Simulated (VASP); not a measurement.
# Cs2KScI6 (Fm-3m) in VASP: a series of runs

Cs2KScI6 is run at these levels: r2SCAN; tasks: single point.

Everything below comes from runs of VASP 6.6.1. Logs are shortened: lines on timing, memory, paths and dates and some standing lists are left out, and cuts for length are marked.

**1. The cell of the first run**

The structure is cubic, space group Fm-3m (No. 225). The conventional cell has a = 12.423 Å, b = 12.423 Å, c = 12.423 Å, α = 90.00°, β = 90.00°, γ = 90.00°. K (site symmetry m-3m) has 6 I at 3.33 Å within 4.4 Å. Cs (site symmetry -43m) has 12 I at 4.40 Å and 4 Sc at 5.38 Å and 4 K at 5.38 Å within 5.8 Å. Sc (site symmetry m-3m) has 6 I at 2.88 Å within 3.8 Å. I (site symmetry 4mm) has 1 Sc at 2.88 Å and 1 K at 3.33 Å within 3.8 Å.

**2. Single point, r2SCAN**

Input file POSCAR:

```
Cs2KScI6
1.0
    0.0000000000      6.2116703711      6.2116703711
    6.2116703711      0.0000000000      6.2116703711
    6.2116703711      6.2116703711      0.0000000000
K Cs Sc I
1 2 1 6
Direct
    0.5000000000      0.5000000000      0.5000000000
    0.7500000000      0.7500000000      0.7500000000
    0.2500000000      0.2500000000      0.2500000000
    0.0000000000      0.0000000000      0.0000000000
    0.7679519578      0.2320480422      0.2320480422
    0.2320480422      0.2320480422      0.7679519578
    0.2320480422      0.7679519578      0.7679519578
    0.2320480422      0.7679519578      0.2320480422
    0.7679519578      0.2320480422      0.7679519578
    0.7679519578      0.7679519578      0.2320480422
```

Input file INCAR.step1:

```
  PREC = Accurate
  ENCUT = 520
  ISMEAR = 0
  SIGMA = 0.02
  LREAL = False
  LASPH = True
  NELM = 100
  NBANDS = 51
  GGA = PE
  ALGO = Normal
  EDIFF = 1E-4
  LWAVE = True
  LCHARG = False
```

Input file INCAR.step2:

```
  PREC = Accurate
  ENCUT = 520
  EDIFF = 1E-7
  ISMEAR = 0
  SIGMA = 0.02
  LREAL = False
  LASPH = True
  NELM = 100
  ALGO = Normal
  ISIF = 2
  LWAVE = False
  LCHARG = False
  METAGGA = R2SCAN
  LMIXTAU = True
  NBANDS = 51
  ISTART = 1
```

Input file KPOINTS:

```
Automatic mesh
0
Gamma
  4 4 4
```

Potentials or basis: VASP PAW PBE potentials, release 64 (K_sv, Cs_sv, Sc_sv, I).

Command:

```console
$ cat potpaw_PBE.64/K_sv/POTCAR potpaw_PBE.64/Cs_sv/POTCAR potpaw_PBE.64/Sc_sv/POTCAR potpaw_PBE.64/I/POTCAR > POTCAR
$ cp INCAR.step1 INCAR
$ mpirun -np 1 vasp_std > vasp.out
$ cp INCAR.step2 INCAR
$ mpirun -np 1 vasp_std > vasp.out
```

OUTCAR:

```text
PREC = Accurate
   ENCUT = 520
   EDIFF = 1E-7
   ISMEAR = 0
   LREAL = False
   LASPH = True
   NELM = 100
   ISIF = 2
   METAGGA = R2SCAN
   ISTART = 1

 ion  position               nearest neighbor table
   1  0.500  0.500  0.500-   5 3.33   6 3.33   7 3.33   8 3.33   9 3.33  10 3.33
   2  0.750  0.750  0.750-
   3  0.250  0.250  0.250-
   4  0.000  0.000  0.000-   5 2.88   6 2.88   7 2.88   8 2.88   9 2.88  10 2.88
   5  0.768  0.232  0.232-   4 2.88   1 3.33
   6  0.232  0.232  0.768-   4 2.88   1 3.33
   7  0.232  0.768  0.768-   4 2.88   1 3.33
   8  0.232  0.768  0.232-   4 2.88   1 3.33
   9  0.768  0.232  0.768-   4 2.88   1 3.33
  10  0.768  0.768  0.232-   4 2.88   1 3.33

  LATTYP: Found a face centered cubic cell.
 ALAT       =    12.4233407422

  Lattice vectors:

 A1 = (   0.0000000000,   6.2116703711,   6.2116703711)
 A2 = (   6.2116703711,   0.0000000000,   6.2116703711)
 A3 = (   6.2116703711,   6.2116703711,   0.0000000000)

Analysis of symmetry for initial positions (statically):
=====================================================================
 Subroutine PRICEL returns:
 Original cell was already a primitive cell.

 Routine SETGRP: Setting up the symmetry group for a
 face centered cubic supercell.

 Subroutine GETGRP returns: Found 48 space group operations
 (whereof 48 operations were pure point group operations)
 out of a pool of 48 trial point group operations.

The static configuration has the point symmetry O_h .

Analysis of symmetry for dynamics (positions and initial velocities):
=====================================================================
 Subroutine PRICEL returns:
 Original cell was already a primitive cell.

 Routine SETGRP: Setting up the symmetry group for a
 face centered cubic supercell.

 Subroutine GETGRP returns: Found 48 space group operations
 (whereof 48 operations were pure point group operations)
 out of a pool of 48 trial point group operations.

The dynamic configuration has the point symmetry O_h .

 Subroutine INISYM returns: Found 48 space group operations
 (whereof 48 operations are pure point group operations),
 and found     1 'primitive' translations

----------------------------------------------------------------------------------------

                                     Primitive cell

  volume of cell :     479.3527

  direct lattice vectors                    reciprocal lattice vectors
     0.000000000  6.211670371  6.211670371    -0.080493647  0.080493647  0.080493647
     6.211670371  0.000000000  6.211670371     0.080493647 -0.080493647  0.080493647
     6.211670371  6.211670371  0.000000000     0.080493647  0.080493647 -0.080493647

  length of vectors
     8.784628484  8.784628484  8.784628484     0.139419086  0.139419086  0.139419086

  position of ions in fractional coordinates (direct lattice)
     0.500000000  0.500000000  0.500000000
     0.750000000  0.750000000  0.750000000
     0.250000000  0.250000000  0.250000000
     0.000000000  0.000000000  0.000000000
     0.767951958  0.232048042  0.232048042
     0.232048042  0.232048042  0.767951958
     0.232048042  0.767951958  0.767951958
     0.232048042  0.767951958  0.232048042
     0.767951958  0.232048042  0.767951958
     0.767951958  0.767951958  0.232048042

  ion indices of the primitive-cell ions
   primitive index   ion index
                 1           1
                 2           2
                 3           3
                 4           4
                 5           5
                 6           6
                 7           7
                 8           8
                 9           9
                10          10

----------------------------------------------------------------------------------------

 KPOINTS: Automatic mesh

Automatic generation of k-mesh.
 Grid dimensions read from file:
 generate k-points for:    4    4    4

 Generating k-lattice:

  Cartesian coordinates                     Fractional coordinates (reciprocal lattice)
    -0.020123412  0.020123412  0.020123412     0.250000000  0.000000000  0.000000000
     0.020123412 -0.020123412  0.020123412     0.000000000  0.250000000  0.000000000
     0.020123412  0.020123412 -0.020123412     0.000000000  0.000000000  0.250000000

  Length of vectors
     0.034854771  0.034854771  0.034854771

  Shift w.r.t. Gamma in fractional coordinates (k-lattice)
     0.000000000  0.000000000  0.000000000

 Subroutine IBZKPT returns following result:
 ===========================================

 Found      8 irreducible k-points:

 Following reciprocal coordinates:
            Coordinates               Weight
  0.000000  0.000000  0.000000      1.000000
  0.250000  0.000000  0.000000      8.000000
  0.500000  0.000000  0.000000      4.000000
  0.250000  0.250000  0.000000      6.000000
  0.500000  0.250000  0.000000     24.000000
 -0.250000  0.250000  0.000000     12.000000
  0.500000  0.500000  0.000000      3.000000
 -0.250000  0.500000  0.250000      6.000000
   k-points           NKPTS =      8   k-points in BZ     NKDIM =      8   number of bands    NBANDS=     51
   number of dos      NEDOS =    301   number of ions     NIONS =     10
   total plane-waves  NPLWV = 343000
   dimension x,y,z NGX =    70 NGY =   70 NGZ =   70
   dimension x,y,z NGXF=   140 NGYF=  140 NGZF=  140
   ions per type =               1   2   1   6
   NGX,Y,Z   is equivalent  to a cutoff of  13.25, 13.25, 13.25 a.u.
   NGXF,Y,Z  is equivalent  to a cutoff of  26.49, 26.49, 26.49 a.u.
 SYSTEM =  unknown system
   PREC   = accura    normal or accurate (medium, high low for compatibility)
   ISTART =      1    job   : 0-new  1-cont  2-samecut
   ICHARG =      0    charge: 1-file 2-atom 10-const
   ISPIN  =      1    spin polarized calculation?
   LNONCOLLINEAR =      F non collinear calculations
   LSORBIT =      F    spin-orbit coupling
   LASPH  =      T    aspherical Exc in radial PAW
   ENCUT  =  520.0 eV  38.22 Ry    6.18 a.u.  16.33 16.33 16.33*2*pi/ulx,y,z
   NELM   =    100;   NELMIN=  2; NELMDL=  0     # of ELM steps
   EDIFF  = 0.1E-06   stopping-criterion for ELM
   LREAL  =      F    real-space projection
   EDIFFG = 0.1E-05   stopping-criterion for IOM
   NSW    =      0    number of steps for IOM
   IBRION =     -1    ionic relax: 0-MD 1-quasi-New 2-CG
   NFREE  =      0    steps in history (QN), initial steepest desc. (CG)
   ISIF   =      2    stress and relaxation
   ISYM   =      2    0-nonsym 1-usesym 2-fastsym
   POTIM  = 0.5000    time-step for ionic-motion
   TEBEG  =    0.0;   TEEND  =   0.0 temperature during run
   PSTRESS=    0.0 pullay stress
   NELECT =      80.0000    total number of electrons
   NUPDOWN=      -1.0000    fix difference up-down
   EMIN   =  10.00;   EMAX   =-10.00  energy-range for DOS
   EFERMI =   0.00;   METHOD = LEGACY
   ISMEAR =     0;   SIGMA  =   0.02  broadening in eV -4-tet -1-fermi 0-gaus
   EFERMI_NEDOS =   21; number of points for ismear=-14 and -15
   IALGO  =     38    algorithm
   IMIX   =      4    mixing-type and parameters
     AMIX     =   0.40;   BMIX     =  1.00
     AMIX_MAG =   1.60;   BMIX_MAG =  1.00
  volume/ion in A,a.u.               =      47.94       323.48
  Fermi-wavevector in a.u.,A,eV,Ry     =   0.901335  1.703277 11.053448  0.812405
  Thomas-Fermi vector in A             =   2.024404
   LORBIT       =      0    0 simple, 1 ext, 2 COOP (PROOUT), +10 PAW based schemes
   METAGGA = R2SCAN    functional components
   LHFCALC =     F    Hartree Fock is set to
   AEXX    =    0.0000 exact exchange contribution
   IVDW    =     0    specifies the selected vdW correction
   LEPSILON=     F    determine dielectric tensor
   LRPA    =     F    only Hartree local field effects (RPA)
 non-spin polarized calculation
 Gauss-broadening in eV      SIGMA  =   0.02
  energy-cutoff  :      520.00
  volume of cell :      479.35
 maximum number of plane-waves:     12939
 NGX is ok and might be reduce to    70
   NGX = 33   NGY = 33   NGZ = 33

 number of electron      80.0000006 magnetization

 Free energy of the ion-electron system (eV)
  ---------------------------------------------------
  ext. energy  EPLUGINS =         0.00000000
  ---------------------------------------------------
  free energy    TOTEN  =      -231.14396593 eV

  energy without entropy =     -231.14396593  energy(sigma->0) =     -231.14396593

 E-fermi :   0.3833     XC(G=0):  -7.6545

 val. band max:        0.2933722454   @ k =   0.0000   0.0000   0.0000
 cond. band min:       3.0300779535   @ k =   0.5000   0.5000   0.0000
 fundamental gap:      2.7367057081
 Fermi energy:         0.3833472452

 k-point     1 :       0.0000    0.0000    0.0000
  band No.  band energies     occupation
      1     -51.2485      2.00000
      2     -29.8581      2.00000
      3     -28.8630      2.00000
      4     -28.8630      2.00000
      5     -28.8630      2.00000
      6     -20.9874      2.00000
[... 43 lines left out ...]
     50       5.7699      0.00000
     51       6.0171      0.00000

 k-point     2 :       0.2500    0.0000    0.0000
  band No.  band energies     occupation
      1     -51.2485      2.00000
      2     -29.8581      2.00000
      3     -28.8630      2.00000
      4     -28.8630      2.00000
      5     -28.8630      2.00000
      6     -20.9873      2.00000
[... 43 lines left out ...]
     50       5.9866      0.00000
     51       6.3563      0.00000

 k-point     3 :       0.5000    0.0000    0.0000
  band No.  band energies     occupation
      1     -51.2485      2.00000
      2     -29.8581      2.00000
      3     -28.8630      2.00000
      4     -28.8630      2.00000
      5     -28.8630      2.00000
      6     -20.9868      2.00000
[... 259 lines left out ...]
     50       6.6427      0.00000
     51       6.7061      0.00000

 k-point     8 :      -0.2500    0.5000    0.2500
  band No.  band energies     occupation
      1     -51.2485      2.00000
      2     -29.8581      2.00000
      3     -28.8630      2.00000
      4     -28.8630      2.00000
      5     -28.8630      2.00000
      6     -20.9868      2.00000
[... 43 lines left out ...]
     50       6.7907      0.00000
     51       6.7920      0.00000

------------------------ aborting loop because EDIFF is reached ----------------------------------------

  FORCE on cell =-STRESS in cart. coord.  units (eV):
  Direction    XX          YY          ZZ          XY          YZ          ZX
  --------------------------------------------------------------------------------------
  -------------------------------------------------------------------------------------
  Total        0.0851992      0.0851992      0.0851992      0.0000000      0.0000000      0.0000000
  in kB        0.2847678      0.2847678      0.2847678      0.0000000      0.0000000      0.0000000
  external PRESSURE =       0.2847678 kB  Pullay stress =       0.0000000 kB

 VOLUME and BASIS-vectors are now :
 -----------------------------------------------------------------------------
  energy-cutoff  :      520.00
  volume of cell :      479.35
      direct lattice vectors                 reciprocal lattice vectors
     0.000000000  6.211670371  6.211670371    -0.080493647  0.080493647  0.080493647
     6.211670371  0.000000000  6.211670371     0.080493647 -0.080493647  0.080493647
     6.211670371  6.211670371  0.000000000     0.080493647  0.080493647 -0.080493647

 POSITION                                       TOTAL-FORCE (eV/Angst)
 -----------------------------------------------------------------------------------
      6.21167      6.21167      6.21167         0.000000      0.000000     -0.000000
      9.31751      9.31751      9.31751         0.000000      0.000000     -0.000000
      3.10584      3.10584      3.10584         0.000000      0.000000     -0.000000
      0.00000      0.00000      0.00000         0.000000      0.000000     -0.000000
      2.88281      6.21167      6.21167         0.012896      0.000000     -0.000000
      6.21167      6.21167      2.88281         0.000000      0.000000      0.012896
      9.54053      6.21167      6.21167        -0.012896      0.000000     -0.000000
      6.21167      2.88281      6.21167         0.000000      0.012896     -0.000000
      6.21167      9.54053      6.21167         0.000000     -0.012896     -0.000000
      6.21167      6.21167      9.54053         0.000000      0.000000     -0.012896
 -----------------------------------------------------------------------------------
    total drift:                                0.000000      0.000000      0.000000

  FREE ENERGIE OF THE ION-ELECTRON SYSTEM (eV)
  ---------------------------------------------------
  free  energy   TOTEN  =      -231.1439659325 eV

  energy  without entropy=     -231.1439659325  energy(sigma->0) =     -231.14396593
```

It took 13 min on 1 thread of AMD EPYC 9R45 (Zen 5), shared host; peak memory 0.87 GiB.

Results:

- Free energy: -231.1440 eV
- Pressure: 0.0 GPa
- Largest force: 0.013 eV/Å
- Band gap on the k mesh: 2.74 eV (least direct gap 2.75 eV)

Forces in eV/Å, atoms in the order of the input:
```
K    0.000  0.000  0.000
Cs   0.000  0.000  0.000
Cs   0.000  0.000  0.000
Sc   0.000  0.000  0.000
I    0.013  0.000  0.000
I    0.000  0.000  0.013
I   -0.013  0.000  0.000
I    0.000  0.013  0.000
I    0.000 -0.013  0.000
I    0.000  0.000 -0.013
```

Caveat: the PAW data sets were made with another functional, which shifts forces and pressure a little; spin-orbit coupling is left out, which moves the levels of the heavy elements.

**3. Single point, r2SCAN (49.37 Å³/atom)**

This run uses another cell than the first one, of 49.37 Å³/atom.

Input file POSCAR:

```
Cs2KScI6
1.0
    0.0000000000      6.2731760580      6.2731760580
    6.2731760580      0.0000000000      6.2731760580
    6.2731760580      6.2731760580      0.0000000000
K Cs Sc I
1 2 1 6
Direct
    0.5000000000      0.5000000000      0.5000000000
    0.7500000000      0.7500000000      0.7500000000
    0.2500000000      0.2500000000      0.2500000000
    0.0000000000      0.0000000000      0.0000000000
    0.7692511807      0.2307488193      0.2307488193
    0.2307488193      0.2307488193      0.7692511807
    0.2307488193      0.7692511807      0.7692511807
    0.2307488193      0.7692511807      0.2307488193
    0.7692511807      0.2307488193      0.7692511807
    0.7692511807      0.7692511807      0.2307488193
```

Input file INCAR.step1:

```
PREC = Accurate ; ENCUT = 520
ISMEAR = 0 ; SIGMA = 0.02
LREAL = False ; LASPH = True
NELM = 100 ; NBANDS = 51
GGA = PE ; ALGO = Normal
EDIFF = 1E-4 ; LWAVE = True
LCHARG = False
```

Input file INCAR.step2:

```
PREC = Accurate ; ENCUT = 520
EDIFF = 1E-6 ; ISMEAR = 0
SIGMA = 0.02 ; LREAL = False
LASPH = True ; NELM = 100
ALGO = Normal ; ISIF = 2
LWAVE = False ; LCHARG = True
METAGGA = R2SCAN ; LMIXTAU = True
LELF = True ; LVHAR = True
NBANDS = 51 ; ISTART = 1
```

Input file KPOINTS:

```
regular mesh
0
Gamma
  4 4 4
```

Potentials or basis: VASP PAW PBE potentials, release 64 (K_sv, Cs_sv, Sc_sv, I).

Command:

```console
$ cat potpaw_PBE.64/K_sv/POTCAR potpaw_PBE.64/Cs_sv/POTCAR potpaw_PBE.64/Sc_sv/POTCAR potpaw_PBE.64/I/POTCAR > POTCAR
$ cp INCAR.step1 INCAR
$ mpirun -np 1 vasp_std > vasp.out
$ cp INCAR.step2 INCAR
$ mpirun -np 1 vasp_std > vasp.out
```

It took 13 min on 1 thread of AMD EPYC 9R45 (Zen 5), shared host; peak memory 0.87 GiB.

The run converged. Its results:

```
Free energy            : -231.1308 eV
Pressure               : -0.3 GPa
Largest force          : 0.014 eV/Å
Band gap on the k mesh : 2.73 eV (least direct gap 2.75 eV)
```

Forces in eV/Å, atoms in the order of the input:
```
K    0.000  0.000  0.000
Cs   0.000  0.000  0.000
Cs   0.000  0.000  0.000
Sc   0.000  0.000  0.000
I    0.014  0.000  0.000
I    0.000  0.000  0.014
I   -0.014  0.000  0.000
I    0.000  0.014  0.000
I    0.000 -0.014  0.000
I    0.000  0.000 -0.014
```

Levels at points of the mesh, in eV from the valence-band top:
| k point | band 36 | band 37 | band 38 | band 39 | band 40 | band 41 | band 42 | band 43 | band 44 | band 45 |
| --- | --- | --- | --- | --- | --- | --- | --- | --- | --- | --- |
| (0.00, 0.00, 0.00) | -0.30 | -0.30 | 0.00 | 0.00 | 0.00 | 2.75 | 2.75 | 2.75 | 3.94 | 3.94 |
| (0.50, 0.00, 0.00) | -0.39 | -0.39 | -0.28 | -0.28 | -0.19 | 2.82 | 2.88 | 2.88 | 3.93 | 3.93 |
| (0.50, 0.50, 0.00) | -0.55 | -0.55 | -0.45 | -0.45 | -0.01 | 2.73 | 2.99 | 2.99 | 3.52 | 3.93 |

Caveat: the PAW data sets were made with another functional, which shifts forces and pressure a little; spin-orbit coupling is left out, which moves the levels of the heavy elements. A k mesh can miss the band edges.
